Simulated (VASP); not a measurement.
# Li2MnO2 (P-3m1) in VASP: further runs

Runs on Li2MnO2. Level: PBEsol. Tasks: single point.

Everything below comes from runs of VASP 6.6.1. Logs are shortened: lines on timing, memory, paths and dates and some standing lists are left out, and cuts for length are marked.

### 1 The cell of the first run

Symmetry: P-3m1, No. 164, trigonal system. Conventional cell: a = 3.193 Å, b = 3.193 Å, c = 5.294 Å, α = 90.00°, β = 90.00°, γ = 120.00°. Within 2.7 Å of Li (site symmetry 3m) lie 4 O at 1.95 to 2.07 Å and 3 Li at 2.33 Å and 3 Mn at 2.67 Å. Within 3.0 Å of Mn (site symmetry -3m) lie 6 O at 2.25 Å and 6 Li at 2.67 Å. Within 2.6 Å of O (site symmetry 3m) lie 4 Li at 1.95 to 2.07 Å and 3 Mn at 2.25 Å.

### 2 Single point, PBEsol, collinear spin, ferromagnetic start (9.35 Å³/atom)

Input file INCAR:

```
SYSTEM = Li2MnO2
  PREC = Accurate
  ENCUT = 520
  EDIFF = 1E-7
  ISMEAR = 0
  SIGMA = 0.02
  LREAL = .FALSE.
  LASPH = .TRUE.
  NELM = 150
  ALGO = Normal
  ISIF = 2
  LWAVE = .FALSE.
  LCHARG = .FALSE.
  ISPIN = 2
  MAGMOM = 0 0 4.55 0.16 0.16
  LORBIT = 11
  LMAXMIX = 4
  GGA = PS
  NBANDS = 28
```

Input file KPOINTS:

```
regular mesh
0
G
  12 12 6
  0 0 0
```

Input file POSCAR:

```
Li2MnO2
1.0
    3.1927657681      0.0000000000      0.0000000000
   -1.5963828841      2.7650162635      0.0000000000
    0.0000000000      0.0000000000      5.2941704519
Li Mn O
2 1 2
Direct
    0.6666666667      0.3333333333      0.3649963362
    0.3333333333      0.6666666667      0.6350036638
    0.0000000000      0.0000000000      0.0000000000
    0.3333333333      0.6666666667      0.2437316783
    0.6666666667      0.3333333333      0.7562683217
```

Potentials or basis: VASP PAW PBE potentials, release 64 (Li_sv, Mn_pv, O).

Launch:

```bash
> cat potpaw_PBE.64/Li_sv/POTCAR potpaw_PBE.64/Mn_pv/POTCAR potpaw_PBE.64/O/POTCAR > POTCAR
> mpirun -np 1 vasp_std > vasp.out
```

OUTCAR:

```text
SYSTEM = Li2MnO2
   PREC = Accurate
   ENCUT = 520
   EDIFF = 1E-7
   ISMEAR = 0
   LREAL = .FALSE.
   LASPH = .TRUE.
   NELM = 150
   ISIF = 2
   ISPIN = 2
   LORBIT = 11
   GGA = PS

 ion  position               nearest neighbor table
   1  0.667  0.333  0.365-   4 1.95   4 1.95   4 1.95   5 2.07   2 2.33   2 2.33   2 2.33   3 2.67
                             3 2.67   3 2.67
   2  0.333  0.667  0.635-   5 1.95   5 1.95   5 1.95   4 2.07   1 2.33   1 2.33   1 2.33   3 2.67
                             3 2.67   3 2.67
   3  0.000  0.000  0.000-   4 2.25   5 2.25   5 2.25   4 2.25   5 2.25   4 2.25   1 2.67   2 2.67
                             2 2.67   1 2.67   1 2.67   2 2.67
   4  0.333  0.667  0.244-   1 1.95   1 1.95   1 1.95   2 2.07   3 2.25   3 2.25   3 2.25
   5  0.667  0.333  0.756-   2 1.95   2 1.95   2 1.95   1 2.07   3 2.25   3 2.25   3 2.25

  LATTYP: Found a hexagonal cell.
 ALAT       =     3.1927657681
 C/A-ratio  =     1.6581769025

  Lattice vectors:

 A1 = (   3.1927657681,   0.0000000000,   0.0000000000)
 A2 = (  -1.5963828841,   2.7650162635,   0.0000000000)
 A3 = (   0.0000000000,   0.0000000000,   5.2941704519)

Analysis of symmetry for initial positions (statically):
=====================================================================
 Subroutine PRICEL returns:
 Original cell was already a primitive cell.

 Routine SETGRP: Setting up the symmetry group for a
 hexagonal supercell.

 Subroutine GETGRP returns: Found 12 space group operations
 (whereof 12 operations were pure point group operations)
 out of a pool of 24 trial point group operations.

The static configuration has the point symmetry D_3d.

Analysis of symmetry for dynamics (positions and initial velocities):
=====================================================================
 Subroutine PRICEL returns:
 Original cell was already a primitive cell.

 Routine SETGRP: Setting up the symmetry group for a
 hexagonal supercell.

 Subroutine GETGRP returns: Found 12 space group operations
 (whereof 12 operations were pure point group operations)
 out of a pool of 24 trial point group operations.

The dynamic configuration has the point symmetry D_3d.

Analysis of structural, dynamic, and magnetic symmetry:
=====================================================================
 Subroutine PRICEL returns:
 Original cell was already a primitive cell.

 Routine SETGRP: Setting up the symmetry group for a
 hexagonal supercell.

 Subroutine GETGRP returns: Found 12 space group operations
 (whereof 12 operations were pure point group operations)
 out of a pool of 24 trial point group operations.

The overall configuration has the point symmetry D_3d.

 Subroutine INISYM returns: Found 12 space group operations
 (whereof 12 operations are pure point group operations),
 and found     1 'primitive' translations

----------------------------------------------------------------------------------------

                                     Primitive cell

  volume of cell :      46.7372

  direct lattice vectors                    reciprocal lattice vectors
     3.192765768  0.000000000  0.000000000     0.313208069  0.180830763  0.000000000
    -1.596382884  2.765016264  0.000000000     0.000000000  0.361661526  0.000000000
     0.000000000  0.000000000  5.294170452     0.000000000  0.000000000  0.188887005

  length of vectors
     3.192765768  3.192765768  5.294170452     0.361661526  0.361661526  0.188887005

  position of ions in fractional coordinates (direct lattice)
     0.666666667  0.333333333  0.364996336
     0.333333333  0.666666667  0.635003664
     0.000000000  0.000000000  0.000000000
     0.333333333  0.666666667  0.243731678
     0.666666667  0.333333333  0.756268322

  ion indices of the primitive-cell ions
   primitive index   ion index
                 1           1
                 2           2
                 3           3
                 4           4
                 5           5

----------------------------------------------------------------------------------------

 KPOINTS: regular mesh

Automatic generation of k-mesh.
[... 26 lines left out ...]
  0.250000  0.000000  0.000000      6.000000
  0.333333  0.000000  0.000000      6.000000
  0.416667  0.000000  0.000000      6.000000
[... 16 lines left out ...]
  0.166667  0.000000  0.166667      6.000000
  0.000000  0.166667  0.166667      6.000000
 [... further k-points ...]
   k-points           NKPTS =    100   k-points in BZ     NKDIM =    100   number of bands    NBANDS=     28
   number of dos      NEDOS =    301   number of ions     NIONS =      5
   total plane-waves  NPLWV =  23040
   dimension x,y,z NGX =    24 NGY =   24 NGZ =   40
   dimension x,y,z NGXF=    48 NGYF=   48 NGZF=   80
   ions per type =               2   1   2
   NGX,Y,Z   is equivalent  to a cutoff of  12.50, 12.50, 12.56 a.u.
   NGXF,Y,Z  is equivalent  to a cutoff of  24.99, 24.99, 25.12 a.u.
 SYSTEM =  Li2MnO2
   PREC   = accura    normal or accurate (medium, high low for compatibility)
   ISTART =      0    job   : 0-new  1-cont  2-samecut
   ICHARG =      2    charge: 1-file 2-atom 10-const
   ISPIN  =      2    spin polarized calculation?
   LNONCOLLINEAR =      F non collinear calculations
   LSORBIT =      F    spin-orbit coupling
   LASPH  =      T    aspherical Exc in radial PAW
   ENCUT  =  520.0 eV  38.22 Ry    6.18 a.u.   5.94  5.94  9.84*2*pi/ulx,y,z
   NELM   =    150;   NELMIN=  2; NELMDL= -5     # of ELM steps
   EDIFF  = 0.1E-06   stopping-criterion for ELM
   LREAL  =      F    real-space projection
   EDIFFG = 0.1E-05   stopping-criterion for IOM
   NSW    =      0    number of steps for IOM
   IBRION =     -1    ionic relax: 0-MD 1-quasi-New 2-CG
   NFREE  =      0    steps in history (QN), initial steepest desc. (CG)
   ISIF   =      2    stress and relaxation
   ISYM   =      2    0-nonsym 1-usesym 2-fastsym
   POTIM  = 0.5000    time-step for ionic-motion
   TEBEG  =    0.0;   TEEND  =   0.0 temperature during run
   PSTRESS=    0.0 pullay stress
   NELECT =      31.0000    total number of electrons
   NUPDOWN=      -1.0000    fix difference up-down
   EMIN   =  10.00;   EMAX   =-10.00  energy-range for DOS
   EFERMI =   0.00;   METHOD = LEGACY
   ISMEAR =     0;   SIGMA  =   0.02  broadening in eV -4-tet -1-fermi 0-gaus
   EFERMI_NEDOS =   21; number of points for ismear=-14 and -15
   IALGO  =     38    algorithm
   IMIX   =      4    mixing-type and parameters
     AMIX     =   0.40;   BMIX     =  1.00
     AMIX_MAG =   1.60;   BMIX_MAG =  1.00
  volume/ion in A,a.u.               =       9.35        63.08
  Fermi-wavevector in a.u.,A,eV,Ry     =   1.427714  2.697988 27.733665  2.038367
  Thomas-Fermi vector in A             =   2.547854
   LORBIT       =     11    0 simple, 1 ext, 2 COOP (PROOUT), +10 PAW based schemes
   GGA     = PS    functional components
   LHFCALC =     F    Hartree Fock is set to
   AEXX    =    0.0000 exact exchange contribution
   IVDW    =     0    specifies the selected vdW correction
   LEPSILON=     F    determine dielectric tensor
   LRPA    =     F    only Hartree local field effects (RPA)
 spin polarized calculation
 Gauss-broadening in eV      SIGMA  =   0.02
  energy-cutoff  :      520.00
  volume of cell :       46.74
 maximum number of plane-waves:      1290
   NGX = 11   NGY = 11   NGZ = 19

 number of electron      31.0000015 magnetization       4.9999855

 Free energy of the ion-electron system (eV)
  ---------------------------------------------------
  ext. energy  EPLUGINS =         0.00000000
  ---------------------------------------------------
  free energy    TOTEN  =       -31.99079145 eV

  energy without entropy =      -31.99079145  energy(sigma->0) =      -31.99079145

 E-fermi :   5.0936     XC(G=0): -10.9226

 val. band max:        4.9806125231   @ k =   0.5000   0.0000   0.0000
 cond. band min:       6.0396897364   @ k =   0.5000   0.0000   0.0000
 fundamental gap:      1.0590772133
 Fermi energy:         5.0935986682

 spin component 1

 k-point     1 :       0.0000    0.0000    0.0000
  band No.  band energies     occupation
      1     -44.5514      1.00000
      2     -44.5157      1.00000
      3     -44.5157      1.00000
      4     -39.4724      1.00000
      5     -39.3093      1.00000
      6     -13.5756      1.00000
[... 709 lines left out ...]
     26      18.8525      0.00000
     27      19.4184      0.00000

 [... further k-points ...]

 spin component 2

 k-point     1 :       0.0000    0.0000    0.0000
  band No.  band energies     occupation
      1     -39.8413      1.00000
      2     -39.7972      1.00000
      3     -39.7972      1.00000
      4     -39.4617      1.00000
      5     -39.2925      1.00000
      6     -13.2748      1.00000
[... 709 lines left out ...]
     26      19.2918      0.00000
     27      20.3638      0.00000

 [... further k-points ...]

 [bands above 27 left out]

------------------------ aborting loop because EDIFF is reached ----------------------------------------

  FORCE on cell =-STRESS in cart. coord.  units (eV):
  Direction    XX          YY          ZZ          XY          YZ          ZX
  --------------------------------------------------------------------------------------
  -------------------------------------------------------------------------------------
  Total       -0.8207536     -0.8207536     -0.8420980      0.0000000     -0.0000000     -0.0000000
  in kB      -28.1358918    -28.1358918    -28.8675931      0.0000000     -0.0000000     -0.0000000
  external PRESSURE =     -28.3797922 kB  Pullay stress =       0.0000000 kB

 VOLUME and BASIS-vectors are now :
 -----------------------------------------------------------------------------
  energy-cutoff  :      520.00
  volume of cell :       46.74
      direct lattice vectors                 reciprocal lattice vectors
     3.192765768  0.000000000  0.000000000     0.313208069  0.180830763  0.000000000
    -1.596382884  2.765016264  0.000000000     0.000000000  0.361661526  0.000000000
     0.000000000  0.000000000  5.294170452     0.000000000  0.000000000  0.188887005

 POSITION                                       TOTAL-FORCE (eV/Angst)
 -----------------------------------------------------------------------------------
      1.59638      0.92167      1.93235         0.000000      0.000000      0.009293
     -0.00000      1.84334      3.36182        -0.000000     -0.000000     -0.009293
      0.00000      0.00000      0.00000         0.000000      0.000000      0.000000
     -0.00000      1.84334      1.29036         0.000000      0.000000     -0.005497
      1.59638      0.92167      4.00381        -0.000000      0.000000      0.005497
 -----------------------------------------------------------------------------------
    total drift:                                0.000000     -0.000000      0.000000

  FREE ENERGIE OF THE ION-ELECTRON SYSTEM (eV)
  ---------------------------------------------------
  free  energy   TOTEN  =       -31.9907914501 eV

  energy  without entropy=      -31.9907914501  energy(sigma->0) =      -31.99079145

 total charge

# of ion       s       p       d       tot
------------------------------------------
    1        2.035   0.093   0.000   2.128
    2        2.035   0.093   0.000   2.128
    3        0.209   6.183   4.971  11.363
    4        1.543   3.439   0.000   4.982
    5        1.543   3.439   0.000   4.982
--------------------------------------------------
tot          7.364  13.247   4.971  25.582

 magnetization (x)

# of ion       s       p       d       tot
------------------------------------------
    1        0.002   0.004   0.000   0.005
    2        0.002   0.004   0.000   0.005
    3        0.025   0.021   4.379   4.425
    4        0.014   0.119   0.000   0.133
    5        0.014   0.119   0.000   0.133
--------------------------------------------------
tot          0.055   0.267   4.379   4.700
```

Run time: 6.3 min. Hardware: 1 thread of Intel Xeon 8259CL, shared host; peak memory 0.32 GiB.

Results:

```
Free energy                                           : -31.9908 eV
Largest force                                         : 0.009 eV/Å
Band gap on the k mesh                                : 1.06 eV
Net moment                                            : 5.00 μB per cell
Site moments                                          : Li +0.01; Mn +4.42; O +0.13 μB
Valence electrons inside the program's atomic spheres : Li 2.13; Mn 11.36; O 4.98
```

Forces on the atoms (eV/Å):
```
Li   0.000  0.000  0.009
Li   0.000  0.000 -0.009
Mn   0.000  0.000  0.000
O    0.000  0.000 -0.005
O    0.000  0.000  0.005
```

Levels at points of the mesh, in eV from the valence-band top:
Spin up:
```
           k point  band 16  band 17  band 18  band 19  band 20  band 21
(0.00, 0.00, 0.00)    -1.87    -0.21    -0.21     1.44     5.39     7.06
(0.50, 0.00, 0.00)    -1.30    -0.18     0.00     5.29     5.62     7.03
(0.00, 0.00, 0.50)    -1.70    -0.06    -0.06     2.98     4.02     6.79
(0.50, 0.00, 0.50)    -1.31    -0.22    -0.16     3.38     6.18     7.58
```
Spin down:
| k point | band 11 | band 12 | band 13 | band 14 | band 15 | band 16 |
| --- | --- | --- | --- | --- | --- | --- |
| (0.00, 0.00, 0.00) | -2.41 | -2.41 | -2.38 | 1.97 | 2.02 | 2.02 |
| (0.50, 0.00, 0.00) | -3.70 | -3.59 | -3.46 | 1.06 | 2.87 | 2.87 |
| (0.00, 0.00, 0.50) | -3.28 | -2.61 | -2.61 | 2.00 | 2.00 | 2.08 |
| (0.50, 0.00, 0.50) | -3.82 | -3.20 | -3.16 | 1.11 | 2.86 | 2.87 |

Caveat: the cutoff is under 1.25 times the usual one of these potentials, so pressure, stress and relaxed cells hold a basis-set (Pulay) error; the PAW data sets were made with another functional, which shifts forces and pressure a little; a cell with one magnetic atom can't hold antiferromagnetic order, which such compounds often take. A k mesh can miss the band edges.

### 3 Single point, PBEsol, collinear spin, ferromagnetic start (9.62 Å³/atom)

This run uses another cell than the first one, of 9.62 Å³/atom.

Input file INCAR:

```
ALGO     = Normal         # electronic algorithm
EDIFF    = 1E-6           # SCF threshold, eV
ENCUT    = 520            # plane-wave cutoff, eV
GGA      = PS             # functional
ISIF     = 2              # what is computed and relaxed
ISMEAR   = 0              # smearing method
ISPIN    = 2              # spin polarisation
LASPH    = T              # aspherical terms in the spheres
LCHARG   = F              # write CHGCAR
LMAXMIX  = 4              # l up to which the mixer works
LORBIT   = 11             # projections on sites
LREAL    = F              # projectors in reciprocal space
LWAVE    = F              # write WAVECAR
MAGMOM   = 0 0 4.55 0.16 0.16 # initial moments
NBANDS   = 28             # bands
NELM     = 150            # most SCF steps
PREC     = Accurate       # precision mode
SIGMA    = 0.02           # smearing width, eV
```

Input file KPOINTS:

```
k-points
0
Gamma
  12 12 6
```

Input file POSCAR:

```
Li2MnO2
1.0
    3.2180743765      0.0000000000      0.0000000000
   -1.6090371882      2.7869341613      0.0000000000
    0.0000000000      0.0000000000      5.3630089598
Li Mn O
2 1 2
Direct
    0.6666666667      0.3333333333      0.3627607089
    0.3333333333      0.6666666667      0.6372392911
    0.0000000000      0.0000000000      0.0000000000
    0.3333333333      0.6666666667      0.2419397233
    0.6666666667      0.3333333333      0.7580602767
```

Potentials or basis: VASP PAW PBE potentials, release 64 (Li_sv, Mn_pv, O).

Launch:

```bash
> cat potpaw_PBE.64/Li_sv/POTCAR potpaw_PBE.64/Mn_pv/POTCAR potpaw_PBE.64/O/POTCAR > POTCAR
> mpirun -np 1 vasp_std > vasp.out
```

Run time: 5.5 min. Hardware: 1 thread of Intel Xeon 8259CL, shared host; peak memory 0.32 GiB.

It converged, with:

| Property | Result |
| --- | --- |
| Free energy | -31.9573 eV |
| Largest force | 0.011 eV/Å |
| Band gap on the k mesh | 1.15 eV |
| Net moment | 5.00 μB per cell |
| Site moments | Li +0.01; Mn +4.43; O +0.13 μB |
| Valence electrons inside the program's atomic spheres | Li 2.12; Mn 11.34; O 4.97 |

Forces in eV/Å, atoms in the order of the input:
```
Li   0.000  0.000  0.011
Li   0.000  0.000 -0.011
Mn   0.000  0.000  0.000
O    0.000  0.000 -0.004
O    0.000  0.000  0.004
```

Levels at points of the mesh, in eV from the valence-band top:
Spin up:
| k point | band 16 | band 17 | band 18 | band 19 | band 20 | band 21 |
| --- | --- | --- | --- | --- | --- | --- |
| (0.00, 0.00, 0.00) | -1.82 | -0.19 | -0.19 | 1.36 | 5.32 | 6.84 |
| (0.50, 0.00, 0.00) | -1.29 | -0.18 | 0.00 | 5.24 | 5.56 | 6.90 |
| (0.00, 0.00, 0.50) | -1.67 | -0.05 | -0.05 | 2.91 | 3.93 | 6.64 |
| (0.50, 0.00, 0.50) | -1.29 | -0.20 | -0.17 | 3.40 | 6.05 | 7.52 |
Spin down:
```csv
k point,band 9,band 10,band 11,band 12,band 13,band 14,band 15,band 16,band 17,band 18
"(0.00, 0.00, 0.00)",-3.28,-3.28,-2.30,-2.30,-2.27,2.02,2.08,2.08,2.16,3.21
"(0.50, 0.00, 0.00)",-4.65,-3.66,-3.55,-3.43,-3.32,1.15,2.88,2.89,3.37,3.58
"(0.00, 0.00, 0.50)",-3.82,-3.14,-3.14,-2.48,-2.48,2.05,2.05,2.12,3.33,3.33
"(0.50, 0.00, 0.50)",-5.11,-3.67,-3.64,-3.07,-3.02,1.20,2.88,2.89,3.43,3.46
```

Caveat: the cutoff is under 1.25 times the usual one of these potentials, so pressure, stress and relaxed cells hold a basis-set (Pulay) error; the PAW data sets were made with another functional, which shifts forces and pressure a little; a cell with one magnetic atom can't hold antiferromagnetic order, which such compounds often take. A k mesh can miss the band edges.

(Continued in part 2 of 2.)
